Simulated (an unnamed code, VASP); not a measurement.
## MnCl2 (Scacchite): VASP beside the unnamed code

Wanted: the spread between two codes on one cell, functional and k mesh. The cell is taken from a series of runs on this material, whose earlier steps may have relaxed, scaled, displaced or heated it; both programs get it as it stands.

Program: the unnamed code. Level of theory: plane waves, with VASP 6.6.1 beside it; PBE0. Results are calculated unless marked as measured.

**1. The structure**

Symmetry: R-3m, No. 166, trigonal system. Conventional cell: a = 3.686 Å, b = 3.686 Å, c = 17.470 Å, α = 90.00°, β = 90.00°, γ = 120.00°. Nearest to Mn lie 6 Cl at 2.54 Å. Nearest to Cl lie 3 Mn at 2.54 Å. Farther neighbours and most contacts between anions are not listed.

As a file:

```cif
data_structure
_symmetry_space_group_name_H-M 'P 1'
_symmetry_Int_Tables_number 1
_cell_length_a 3.6860
_cell_length_b 7.3720
_cell_length_c 6.2000
_cell_angle_alpha 72.707
_cell_angle_beta 72.707
_cell_angle_gamma 60.000
_cell_volume 137.04
loop_
_atom_site_label
_atom_site_type_symbol
_atom_site_fract_x
_atom_site_fract_y
_atom_site_fract_z
_atom_site_occupancy
Mn1 Mn 0.00000 0.00000 0.00000 1
Mn2 Mn 0.00000 0.50000 0.00000 1
Cl3 Cl 0.25435 0.12718 0.23694 1
Cl4 Cl 0.25435 0.62718 0.23694 1
Cl5 Cl 0.74565 0.37282 0.76306 1
Cl6 Cl 0.74565 0.87282 0.76306 1
```

**2. The unnamed code: single point, PBE0**

The unnamed code runs on its default PAW (the set named soft_2) files.

A single point takes one fixed geometry, so differences don't come from the geometry; what else differs is listed under the comparison.

The input, input.yaml:

```yaml
crystal:
  lattice:
    - [-1.843, 3.19216964, 0.0]
    - [-7.372, 0.0, 0.0]
    - [-1.843, 1.06405655, 5.82333333]
  atoms:
    - { symbol: Mn, position: [0.0, 0.0, 0.0], spin: 4.5 }
    - { symbol: Mn, position: [0.0, 0.5, 0.0], spin: 4.5 }
    - { symbol: Cl, position: [0.2543525098, 0.1271787333, 0.2369375137] }
    - { symbol: Cl, position: [0.2543525098, 0.6271787333, 0.2369375137] }
    - { symbol: Cl, position: [0.7456474902, 0.3728212667, 0.7630624863] }
    - { symbol: Cl, position: [0.7456474902, 0.8728212667, 0.7630624863] }
magnetization:
  spin_polarized: true
kpoints:
  mp_grid: { grid: [5, 5, 5] }
scf:
  lower_state_search: "off"
  occupations: { method: fermi_dirac, width: 0.02 }
hamiltonian:
  xc: pbe0
output:
  efg:
    contact_densities: true
    quadrupole_moments_barn: { Mn: 0.33, Cl: -0.08112 }
  forces: false
```

Run with:

```bash
> dft run input.yaml --threads 4 --pin off --max-ram 8192MiB --backend cpu --events-out ev --progress --plain --runs-dir out
```

Numbers of over 12 decimals in the logs are rounded to 6 here.

Log:

```text
Engine: dft, aarch64-unknown-linux-gnu
Pseudopotentials: kind: paw
Pseudopotential: Mn, paw, valence charge 15, recommended cutoff 420 eV (normal), Mn.paw
Pseudopotential: Cl, paw, valence charge 7, recommended cutoff 420 eV (normal), Cl.paw
Functional definition: PBE0
  parameter a = 0.25
  parameter kappa = 0.804
  parameter beta = 0.066725
  exchange = (1 - a)*pbe_x(kappa = kappa, mu = beta*pi^2/3) + a*exact_x
  correlation = pbe_c(beta = beta)
Crystal: 6 atoms, lattice volume = 137.039 Å³
Basis set: ecut = 420 eV, 2687 PW (Γ)
Bands: 41, of which v1, the nominal top of the filled ones, is band 29 counted from 1 (28 counted from 0)
Symmetry: 8 space group operations
Space group: R-3m (ITA 166), of the structure as read, at distance tolerance 5.2e-5 Å
Magnetic group: BNS 166.97 (UNI 1327), of the structure as read, at distance tolerance 5.2e-5 Å
k-points: 39 of 125
Non-local potential: Mn, projectors of the file, l = 0: 3, l = 1: 2, l = 2: 3, l = 3: 1
Non-local potential: Cl, projectors of the file, l = 0: 2, l = 1: 2, l = 2: 2
PAW form: soft (Blöchl's): semilocal exchange-correlation on the pseudo side does not see the compensation charge
PAW frozen core: Mn, regenerated for the run's functional, and the local potential with it (the file was generated under x = pbe(κ = 0.804, μ = 0.219515), c = pbe(β = 0.066725))
PAW frozen core: Cl, regenerated for the run's functional, and the local potential with it (the file was generated under x = pbe(κ = 0.804, μ = 0.219515), c = pbe(β = 0.066725))
PAW one-centre angular grid: Mn, 590 points (default); XC on 64 Gauss nodes
PAW one-centre angular grid: Cl, 110 points (default); XC on 64 Gauss nodes
Initial density: superposition of atomic densities (chi_scale 0.1, normalization cell, long waves kept (reshape's long-wave potential 0.20 eV rms))
Starting moments: Σ|m| = 9 μB on 2 of 6 sites
Initial wavefunctions: pseudopotential atomic-orbital guess
Functional: x = pbe(κ = 0.804, μ = 0.219515), c = pbe(β = 0.066725), warm-up for x = 0.75 pbe(κ = 0.804, μ = 0.219515) + 0.25 exact, c = pbe(β = 0.066725)
SCF iter   1: F=—  HF=-12149.469958 eV  |F-HF|=—  |Δ(HF+E_count)|=         —  Δρ=3.97e-1 (↑1.06e-1 ↓3.97e-1)  dr2=4.36e2  dr2_m=3.15e1  M=0.966 μB ∫|m|=1.413 μB  β_m=0.30  ethr=1.00e-1  ⟨swp⟩=6.4  Hψ=9703  notcnv=0
preconditioner: auto → Kerker (q_TF=auto, 2.364 Å⁻¹)  [metal: Δε(μ)=0.042 eV  Ē_g=10.223 eV  σ=0.020 eV  W_gap=0.48  n_scr=32 (ndim 8)  ℏωp=20.6 eV  f_vac=0.059  D(μ)=2.62/eV (n_scr^D=12)]
spin=Collinear: Kerker preconditioning applied to the charge; magnetization (m = ρ↑ − ρ↓) channel mixes plain (no charge-response kernel on spin).
SCF iter   2: F=—  HF=-12128.545691 eV  |F-HF|=—  |Δ(HF+E_count)|=    2.09e1  Δρ=8.20e-2 (↑8.20e-2 ↓7.15e-2)  dr2=2.00e1  dr2_m=2.23e-1  M=10.000 μB ∫|m|=10.000 μB  β_m=0.30  ethr=1.00e-1  ⟨swp⟩=4.6  Hψ=9078  notcnv=0  defer=1
preconditioner: auto → none  [insulator: Δε(μ)=0.698 eV  Ē_g=11.044 eV  σ=0.020 eV  W_gap=1.00  n_scr=32 (ndim 8)  ℏωp=20.6 eV  f_vac=0.030  D(μ)=0.00/eV (n_scr^D=0)]
SCF iter   3: F=—  HF=-12123.454877 eV  |F-HF|=—  |Δ(HF+E_count)|=    5.09e0  Δρ=4.99e-2 (↑3.23e-2 ↓4.99e-2)  dr2=6.75e0  dr2_m=2.29e-1  M=10.000 μB ∫|m|=10.000 μB  β_m=0.30  ethr=3.45e-2  ⟨swp⟩=3.7  Hψ=7398  notcnv=0  defer=11
Mixer restart at iter 3: flushing history
spin-set hold released at iteration 3 (the charge has settled, or the pull on large starting moments outlasts its swing): the magnetisation degrees of freedom join the quasi-Newton model from the next iteration; the mixer history was flushed
iter 4 solved again at ethr=4.19e-4 eV; its pass at ethr=1.16e-2 eV (dr2=2.43e-1 eV) is discarded
SCF iter   4: F=—  HF=-12121.730811 eV  |F-HF|=—  |Δ(HF+E_count)|=    1.72e0  Δρ=2.00e-2 (↑2.00e-2 ↓1.98e-2)  dr2=2.38e-1  dr2_m=4.44e-1  M=10.000 μB ∫|m|=10.000 μB  β_m=0.31  ethr=4.19e-4  ⟨swp⟩=4.2  Hψ=16118  notcnv=0  defer=26
SCF iter   5: F=—  HF=-12121.848334 eV  |F-HF|=—  |Δ(HF+E_count)|=   1.18e-1  Δρ=1.60e-2 (↑1.24e-2 ↓1.60e-2)  dr2=5.81e-2  dr2_m=2.28e-1  M=10.000 μB ∫|m|=10.000 μB  β_m=0.61  ethr=4.10e-4  ⟨swp⟩=4.9  Hψ=8150  notcnv=0  defer=52
SCF iter   6: F=—  HF=-12122.090227 eV  |F-HF|=—  |Δ(HF+E_count)|=   2.42e-1  Δρ=2.54e-3 (↑1.98e-3 ↓2.54e-3)  dr2=7.96e-2  dr2_m=4.19e-4  M=10.000 μB ∫|m|=10.000 μB  β_m=0.55  ethr=1.00e-4  ⟨swp⟩=5.5  Hψ=11014  notcnv=0  defer=27
SCF iter   7: F=—  HF=-12122.070232 eV  |F-HF|=—  |Δ(HF+E_count)|=   2.00e-2  Δρ=5.64e-4 (↑5.64e-4 ↓3.54e-4)  dr2=1.76e-3  dr2_m=6.67e-5  M=10.000 μB ∫|m|=10.000 μB  β_m=0.62  ethr=1.00e-4  ⟨swp⟩=5.2  Hψ=8894  notcnv=0  defer=19
SCF iter   8: F=-12122.069395 eV  HF=-12122.069442 eV  |F-HF|=4.72e-5  |Δ(HF+E_count)|=   7.90e-4  Δρ=1.95e-4 (↑1.51e-4 ↓1.95e-4)  dr2=9.90e-5  dr2_m=5.90e-6  M=10.000 μB ∫|m|=10.000 μB  ethr=3.03e-6  ⟨swp⟩=3.2  Hψ=7857  notcnv=0  defer=10
SCF 1 stopped early in 8 iterations: F = -12122.069395 eV  dr2 = 9.90e-5
  greatest PAW one-centre occupation: 1.004 electrons in one spin orbital (limit 2), on the Mn atom at site 1 (counted from 0), in its partial waves of l = 1
Initial density: handed on by an earlier stage of this run
Starting moments: Σ|m| = 9 μB on 2 of 6 sites; this step starts from the density that it was given
Initial wavefunctions: those handed on with the density
[...]
SCF iter   4: F=—  HF=-12127.269980 eV  |F-HF|=—  |Δ(HF+E_count)|=   3.21e-4  Δρ=4.50e-4 (↑3.78e-4 ↓4.50e-4)  dr2=7.63e-4  dr2_m=1.51e-4  M=10.000 μB ∫|m|=10.003 μB  β_m=0.64  ethr=1.71e-6  ⟨swp⟩=4.4  Hψ=9200  notcnv=0  defer=3
SCF iter   5: F=-12127.269688 eV  HF=-12127.269694 eV  |F-HF|=6.74e-6  |Δ(HF+E_count)|=   2.85e-4  Δρ=6.96e-5 (↑6.96e-5 ↓5.99e-5)  dr2=1.22e-5  dr2_m=1.34e-6  M=10.000 μB ∫|m|=10.003 μB  ethr=1.24e-6  ⟨swp⟩=3.9  Hψ=6645  notcnv=0  defer=33
SCF 2 stopped early in 5 iterations: F = -12127.269688 eV  dr2 = 1.22e-5
  greatest PAW one-centre occupation: 1.006 electrons in one spin orbital (limit 2), on the Mn atom at site 1 (counted from 0), in its partial waves of l = 1
hybrid outer 1: dexx = +8.609e-2 eV, tail = 2.42e-4 eV
Frozen-core exchange: fock
SCF iter   1: F=—  HF=-12127.268737 eV  |F-HF|=—  |Δ(HF+E_count)|=         —  Δρ=9.04e-5 (↑9.04e-5 ↓3.39e-5)  dr2=1.13e-5  dr2_m=2.36e-6  M=10.000 μB ∫|m|=10.003 μB  β_m=0.30  ethr=2.09e-6  ⟨swp⟩=5.6  Hψ=7634  notcnv=0
preconditioner: auto → none  [insulator: Δε(μ)=5.277 eV  Ē_g=13.816 eV  σ=0.020 eV  W_gap=1.00  n_scr=32 (ndim 8)  ℏωp=20.6 eV  f_vac=0.104  D(μ)=0.00/eV (n_scr^D=0)]
SCF iter   2: F=—  HF=-12127.268744 eV  |F-HF|=—  |Δ(HF+E_count)|=   6.92e-6  Δρ=5.92e-5 (↑5.92e-5 ↓3.01e-5)  dr2=5.23e-6  dr2_m=1.34e-6  M=10.000 μB ∫|m|=10.003 μB  β_m=0.51  ethr=1.81e-8  ⟨swp⟩=4.2  Hψ=8167  notcnv=0  defer=4
SCF iter   3: F=—  HF=-12127.268745 eV  |F-HF|=—  |Δ(HF+E_count)|=   3.78e-7  Δρ=1.57e-5 (↑1.57e-5 ↓1.23e-5)  dr2=2.50e-6  dr2_m=3.49e-8  M=10.000 μB ∫|m|=10.003 μB  β_m=0.46  ethr=8.95e-9  ⟨swp⟩=4.1  Hψ=7945  notcnv=0  defer=3
SCF iter   4: F=—  HF=-12127.268744 eV  |F-HF|=—  |Δ(HF+E_count)|=   9.55e-7  Δρ=8.02e-6 (↑8.02e-6 ↓6.90e-6)  dr2=3.16e-7  dr2_m=2.58e-8  M=10.000 μB ∫|m|=10.003 μB  β_m=0.63  ethr=4.00e-9  ⟨swp⟩=3.4  Hψ=5889  notcnv=0  defer=53
SCF iter   5: F=-12127.268744 eV  HF=-12127.268744 eV  |F-HF|=3.92e-8  |Δ(HF+E_count)|=   3.63e-8  Δρ=3.97e-6 (↑3.97e-6 ↓2.95e-6)  dr2=5.44e-8  dr2_m=7.75e-9  M=10.000 μB ∫|m|=10.003 μB  ethr=5.40e-10  ⟨swp⟩=4.2  Hψ=8338  notcnv=0  defer=11
SCF 3 converged in 5 iterations: F = -12127.268744 eV  dr2 = 5.44e-8
hybrid outer 2: dexx = +5.901e-6 eV, tail = 3.82e-7 eV, Δε = 4.46e-3 eV (about 2.14e-4 eV left of the loop's levels)
this state was not tested for a lower state beside it, because the functional holds exact exchange (a hybrid, or Hartree-Fock), whose exchange loop this test does not read (fock_operator); the stability check (scf.self_checks: high) cannot read this state: a pseudopotential is PAW: the check reads norm-conserving sets alone
hybrid SCF converged: 2 outer / 10 inner (+8 warm-up), last move |dexx| = 5.90e-6 eV, tail = 3.82e-7 eV
Magnetization: 10.0000 μB (34.0000 up, 24.0000 down)
Absolute magnetization: 10.0029 μB (∫|ρ↑−ρ↓|, with the PAW one-centre terms)
Spin contamination: 0.0108 ħ² per cell (⟨S²⟩ above its minimum at these occupations)
Per-site moments (μB) at R_I (Å): [(4.503081, 1.046204), (4.503081, 1.046204), (0.083620, 1.046204), (0.083620, 1.046204), (0.083620, 1.046204), (0.083620, 1.046204)]
Free energy (F): -12127.268743 eV
Frozen-core exchange: fock
Harris-Foulkes:  -12127.268743 eV  (|F-HF|=3.92e-8)
Internal energy: -12127.268743 eV  (E = F + TS)
E sigma→0 (E₀):  -12127.268743 eV
Fermi energy:    5.707165 eV
--- Per-component energies (eV) ---
  E_band       = -969.698407
  E_kinetic    = 1241.032233
  E_local      = -7214.492020  (includes V_loc(G=0)·N_el)
  E_nonlocal   = 627.050838
  E_hartree    = 2958.783650
  E_xc         = -499.668621
  E_vxc        = -592.969287  (∫ρ·V_xc dr)
  E_exx        = -219.824851  (= α·E_x^exact, valence–valence)
  E_paw        = -5191.939044  (= ΣΔE_a)
  E_vpaw       = -508.236940  (= ΣTr[D̂ρ^β])
  E_aug_tail   = 0.000339  (compensation charges beyond the density's cutoff)
  E_ewald      = -3827.396982
  E_core_change = -0.814285  (= ΣΔE_core)
  E_smearing   = -0.000000  (= −TS)
  E_closure    = -0.000000  (closes the sum)
  Σ components = -12127.268743   (vs F -12127.268743, Δ=0.00e0)
--- PAW observables at the nuclei: V_zz in 10²¹ V/m², potentials from the cell's mean, atoms counted from 1 ---
  atom   1  Mn V_zz =    +0.951283   η = 0.0034   by run symmetry: allowed   C_q = +7.5906 MHz
            electrostatic potential = -3024.184898 V   contact ρ = 87692.558585 e/Å³   contact ρ_s (e/Å³): all electrons -5.165203, valence +4.988345
  atom   2  Mn V_zz =    +0.951283   η = 0.0034   by run symmetry: allowed   C_q = +7.5906 MHz
            electrostatic potential = -3024.184898 V   contact ρ = 87692.558585 e/Å³   contact ρ_s (e/Å³): all electrons -5.165203, valence +4.988345
  atom   3  Cl V_zz =    -2.418479   η = 0.0049   by run symmetry: allowed   C_q = +4.7438 MHz
            electrostatic potential = -1774.100228 V   contact ρ = 24071.638220 e/Å³   contact ρ_s (e/Å³): all electrons +1.167650, valence +1.182423
  atom   4  Cl V_zz =    -2.418479   η = 0.0049   by run symmetry: allowed   C_q = +4.7438 MHz
            electrostatic potential = -1774.100228 V   contact ρ = 24071.638220 e/Å³   contact ρ_s (e/Å³): all electrons +1.167650, valence +1.182423
  atom   5  Cl V_zz =    -2.418479   η = 0.0049   by run symmetry: allowed   C_q = +4.7438 MHz
            electrostatic potential = -1774.100228 V   contact ρ = 24071.638220 e/Å³   contact ρ_s (e/Å³): all electrons +1.167650, valence +1.182423
  atom   6  Cl V_zz =    -2.418479   η = 0.0049   by run symmetry: allowed   C_q = +4.7438 MHz
            electrostatic potential = -1774.100228 V   contact ρ = 24071.638220 e/Å³   contact ρ_s (e/Å³): all electrons +1.167650, valence +1.182423
--- Band table (eV; the first three rows and the last of 78) ---
  k-point 0 ↑: bands = [... 25 lower, 0.6889, 0.7681, 1.4668, 1.4676, 1.8034, 2.4984, 2.8141, 2.9879, ... 2 higher]
  k-point 1 ↑: bands = [... 25 lower, 0.6953, 0.7451, 1.4285, 1.4292, 1.4896, 2.6529, 2.8795, 3.0167, ... 2 higher]
  k-point 2 ↑: bands = [... 25 lower, 0.6224, 0.6838, 1.0229, 1.3690, 1.3695, 2.9047, 2.9818, 3.0608, ... 2 higher]
  k-point 38 ↓: bands = [... 25 lower, 9.1207, 9.3710, 9.5226, 9.6744, 9.8395, 10.1445, 10.1545, 10.2582, ... 2 higher]
  guard bands above this table: 6 of the run's 41 bands. The solve was not asked for them (output.publish_guard_bands: true or output.eigenvalues: true publishes all)
```

Run time: 2.8 min. Hardware: 4 threads of Arm Neoverse V1, shared host; peak memory 5.2 GiB.

In the SCF lines HF is the Harris–Foulkes energy and dr2 the Hartree energy of the density residual, in eV; the loop may stop once dr2 is under the threshold and the program's other checks hold. Hψ counts applications of the Hamiltonian.

(Part 1 of 2 ends here.)

[Lines on the potential files, build, host, timing and source positions are cut from VASP's logs without a mark.]

[Logs are printed without paths, hosts, clocks, repeated set-up lines and the standing remarks that a program may print on its own settings, such as how far it seeks lower states.]

[Hosts, paths, dates, database ids (printed as entryN), source tags and the programs' standing remarks are cut or masked in the printed files.]

[VASP runs that did not converge can be left out without a line of their own.]
